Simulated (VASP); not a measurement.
# HfOs (Pm-3m) in VASP: further runs, part 3 of 3

VASP 6.6.1. The steps go on from the part before.

## 5. Single point, PBEsol

This run uses another cell than the first one, of 16.49 Å³/atom.

INCAR reads:

```
SYSTEM = HfOs
PREC = Accurate
ENCUT = 600
EDIFF = 1E-6
ISMEAR = -1
SIGMA = 0.1
LREAL = .FALSE.
LASPH = .TRUE.
NELM = 120
ALGO = Normal
ISIF = 2
LWAVE = .FALSE.
LCHARG = .FALSE.
GGA = PS
NBANDS = 16
GGA_COMPAT = .FALSE.
```

KPOINTS reads:

```
regular mesh
0
G
  14 14 14
  0 0 0
```

POSCAR reads:

```
HfOs
1.0
    3.2067069336      0.0000000000      0.0000000000
    0.0000000000      3.2067069336      0.0000000000
    0.0000000000      0.0000000000      3.2067069336
Hf Os
1 1
Direct
    0.0000000000      0.0000000000      0.0000000000
    0.5000000000      0.5000000000      0.5000000000
```

Potentials or basis: VASP PAW PBE potentials, release 64 (Hf_pv, Os).

Command:

```console
cat potpaw_PBE.64/Hf_pv/POTCAR potpaw_PBE.64/Os/POTCAR > POTCAR
mpirun -np 1 vasp_std > vasp.out
```

OUTCAR:

```text
SYSTEM = HfOs
   PREC = Accurate
   ENCUT = 600
   EDIFF = 1E-6
   ISMEAR = -1
   LREAL = .FALSE.
   LASPH = .TRUE.
   NELM = 120
   ISIF = 2
   GGA = PS

 ion  position               nearest neighbor table
   1  0.000  0.000  0.000-   2 2.78   2 2.78   2 2.78   2 2.78   2 2.78   2 2.78   2 2.78   2 2.78

   2  0.500  0.500  0.500-   1 2.78   1 2.78   1 2.78   1 2.78   1 2.78   1 2.78   1 2.78   1 2.78

  LATTYP: Found a simple cubic cell.
 ALAT       =     3.2067069336

  Lattice vectors:

 A1 = (   3.2067069336,   0.0000000000,   0.0000000000)
 A2 = (   0.0000000000,   3.2067069336,   0.0000000000)
 A3 = (   0.0000000000,   0.0000000000,   3.2067069336)

Analysis of symmetry for initial positions (statically):
=====================================================================
 Subroutine PRICEL returns:
 Original cell was already a primitive cell.

 Routine SETGRP: Setting up the symmetry group for a
 simple cubic supercell.

 Subroutine GETGRP returns: Found 48 space group operations
 (whereof 48 operations were pure point group operations)
 out of a pool of 48 trial point group operations.

The static configuration has the point symmetry O_h .
[... 160 lines left out ...]

 E-fermi :   7.2159     XC(G=0): -13.0310

 val. band max:        7.0920948163   @ k =   0.5000   0.3571   0.0714
 cond. band min:       7.2168392311   @ k =   0.5000   0.3571   0.0000
 fundamental gap:      0.1247444147
 Fermi energy:         7.2158804148

 k-point     1 :       0.0000    0.0000    0.0000
  band No.  band energies     occupation
      1     -22.9534      2.00000
      2     -22.9534      2.00000
      3     -22.9534      2.00000
      4      -1.9482      2.00000
      5       1.6971      2.00000
      6       1.6971      2.00000
[... 433 lines left out ...]
      3     -22.9239      2.00000
      4       1.0451      2.00000
      5       2.6316      2.00000
      6       3.9625      2.00000
[... 8 lines left out ...]
     15      13.8995      0.00000
     16      19.0117      0.00000

 [... further k-points ...]

------------------------ aborting loop because EDIFF is reached ----------------------------------------

  FORCE on cell =-STRESS in cart. coord.  units (eV):
  Direction    XX          YY          ZZ          XY          YZ          ZX
  --------------------------------------------------------------------------------------
  -------------------------------------------------------------------------------------
  Total        0.6501569      0.6501569      0.6501569      0.0000000      0.0000000     -0.0000000
  in kB       31.5900953     31.5900953     31.5900953      0.0000000      0.0000000     -0.0000000
  external PRESSURE =      31.5900953 kB  Pullay stress =       0.0000000 kB

 VOLUME and BASIS-vectors are now :
 -----------------------------------------------------------------------------
  energy-cutoff  :      600.00
  volume of cell :       32.97
      direct lattice vectors                 reciprocal lattice vectors
     3.206706934  0.000000000  0.000000000     0.311846396  0.000000000  0.000000000
     0.000000000  3.206706934  0.000000000     0.000000000  0.311846396  0.000000000
     0.000000000  0.000000000  3.206706934     0.000000000  0.000000000  0.311846396

 POSITION                                       TOTAL-FORCE (eV/Angst)
 -----------------------------------------------------------------------------------
      0.00000      0.00000      0.00000         0.000000      0.000000      0.000000
      1.60335      1.60335      1.60335         0.000000      0.000000      0.000000
 -----------------------------------------------------------------------------------
    total drift:                               -0.000000      0.000000      0.000000

  FREE ENERGIE OF THE ION-ELECTRON SYSTEM (eV)
  ---------------------------------------------------
  free  energy   TOTEN  =       -24.1468336031 eV

  energy  without entropy=      -24.1378939132  energy(sigma->0) =      -24.14236376
```

OSZICAR:

```text
N       E                     dE             d eps       ncg     rms          rms(c)
DAV:   1     0.755710495490E+02    0.75571E+02   -0.10004E+04  3840   0.121E+03
DAV:   2    -0.215934158987E+02   -0.97164E+02   -0.87727E+02  4360   0.302E+02
DAV:   3    -0.250955058819E+02   -0.35021E+01   -0.34333E+01  5080   0.430E+01
DAV:   4    -0.251272188298E+02   -0.31713E-01   -0.31706E-01  4400   0.477E+00
DAV:   5    -0.251276369560E+02   -0.41813E-03   -0.41811E-03  5232   0.451E-01    0.727E+01
DAV:   6    -0.244161446893E+02    0.71149E+00   -0.10569E+00  5288   0.741E+00    0.386E+01
DAV:   7    -0.242622007441E+02    0.15394E+00   -0.94535E-01  4960   0.692E+00    0.138E+01
DAV:   8    -0.241510862075E+02    0.11111E+00   -0.35468E-01  5144   0.459E+00    0.178E+00
DAV:   9    -0.241470001877E+02    0.40860E-02   -0.28281E-02  4928   0.133E+00    0.990E-01
DAV:  10    -0.241468317215E+02    0.16847E-03   -0.61575E-04  4904   0.193E-01    0.728E-02
DAV:  11    -0.241468346415E+02   -0.29201E-05   -0.18941E-05  4824   0.367E-02    0.123E-01
DAV:  12    -0.241468335285E+02    0.11130E-05   -0.62384E-06  5312   0.194E-02    0.112E-02
DAV:  13    -0.241468336031E+02   -0.74609E-07   -0.27989E-07  2592   0.428E-03
   1 F= -.24146834E+02 E0= -.24142364E+02  d E =-.893969E-02
```

Wall time 52 s (1 thread of Intel Xeon Platinum 8259CL at 2.50GHz (Skylake/Cascade Lake), shared host); peak memory 0.23 GiB.

Results:

* Free energy: -24.1468 eV
* Pressure: 3.2 GPa
* Band gap on the k mesh: zero (bands 9 and 10 overlap by 1.50 eV)

Caveat: the cell stands under pressure; the PAW data sets were made with another functional, which shifts forces and pressure a little; spin-orbit coupling is left out, which moves the levels of the heavy elements.

## 6. Single point, PBEsol

This run uses another cell than the first one, of 16.69 Å³/atom.

INCAR reads:

```
SYSTEM = HfOs
PREC = Accurate
ENCUT = 600
EDIFF = 1E-6
ISMEAR = -1
SIGMA = 0.1
LREAL = .False.
LASPH = .True.
NELM = 120
ALGO = Normal
ISIF = 2
LWAVE = .False.
LCHARG = .True.
GGA = PS
LELF = .True.
LVHAR = .True.
NBANDS = 16
GGA_COMPAT = .False.
```

KPOINTS reads:

```
Automatic mesh
0
Gamma
  14 14 14
  0 0 0
```

POSCAR reads:

```
HfOs
1.0
    3.2196769637      0.0000000000      0.0000000000
    0.0000000000      3.2196769637      0.0000000000
    0.0000000000      0.0000000000      3.2196769637
Hf Os
1 1
Direct
    0.0000000000      0.0000000000      0.0000000000
    0.5000000000      0.5000000000      0.5000000000
```

Potentials or basis: VASP PAW PBE potentials, release 64 (Hf_pv, Os).

Command:

```console
cat potpaw_PBE.64/Hf_pv/POTCAR potpaw_PBE.64/Os/POTCAR > POTCAR
mpirun -np 1 vasp_std > vasp.out
```

Wall time 52 s (1 thread of Intel Xeon Platinum 8259CL at 2.50GHz (Skylake/Cascade Lake), shared host); peak memory 0.23 GiB.

It converged, with:

```
Free energy            : -24.1509 eV
Pressure               : 0.1 GPa
Band gap on the k mesh : zero (bands 9 and 10 overlap by 1.45 eV)
```

Levels at points of the mesh, in eV from the Fermi level:
| k point | band 6 | band 7 | band 8 | band 9 | band 10 | band 11 | band 12 | band 13 |
| --- | --- | --- | --- | --- | --- | --- | --- | --- |
| (0.00, 0.00, 0.00) | -5.43 | -1.57 | -1.57 | -1.57 | 2.58 | 2.58 | 6.24 | 6.24 |
| (0.50, 0.00, 0.00) | -3.65 | -1.75 | -1.75 | -0.97 | -0.63 | 1.14 | 1.40 | 1.40 |
| (0.50, 0.50, 0.00) | -3.40 | -3.40 | 0.58 | 0.75 | 0.95 | 0.95 | 3.38 | 6.26 |
| (0.50, 0.50, 0.50) | -3.19 | -2.07 | -2.07 | -2.07 | 0.69 | 0.69 | 4.36 | 6.49 |

Caveat: the PAW data sets were made with another functional, which shifts forces and pressure a little; spin-orbit coupling is left out, which moves the levels of the heavy elements.

## 7. Overview

| cell | gap on the mesh (eV) | pressure (GPa) |
| --- | --- | --- |
| a = 3.165 Å, 2 atoms | none | 14.3 |
| a = 3.183 Å, 2 atoms | none | 9.2 |
| a = 3.195 Å, 2 atoms | none | 6.2 |
| a = 3.207 Å, 2 atoms | none | 3.2 |
| a = 3.220 Å, 2 atoms | none | 0.1 |

Alike in all rows: task single point; level PBEsol; potentials or basis VASP PAW PBE potentials, release 64 (Hf_pv, Os); no spin polarisation; k mesh 14 × 14 × 14; cutoff (eV) 600; smearing fermi-dirac 0.1 eV.

Caveats: the PAW data sets were made with another functional, which shifts forces and pressure a little; spin-orbit coupling is left out, which moves the levels of the heavy elements; the cell stands under pressure (at least some runs).

Total energies depend on the potentials used, so only differences within one code and one set of settings carry meaning.

The gap in the log of VASP goes by the Fermi energy; the results here count the filled bands.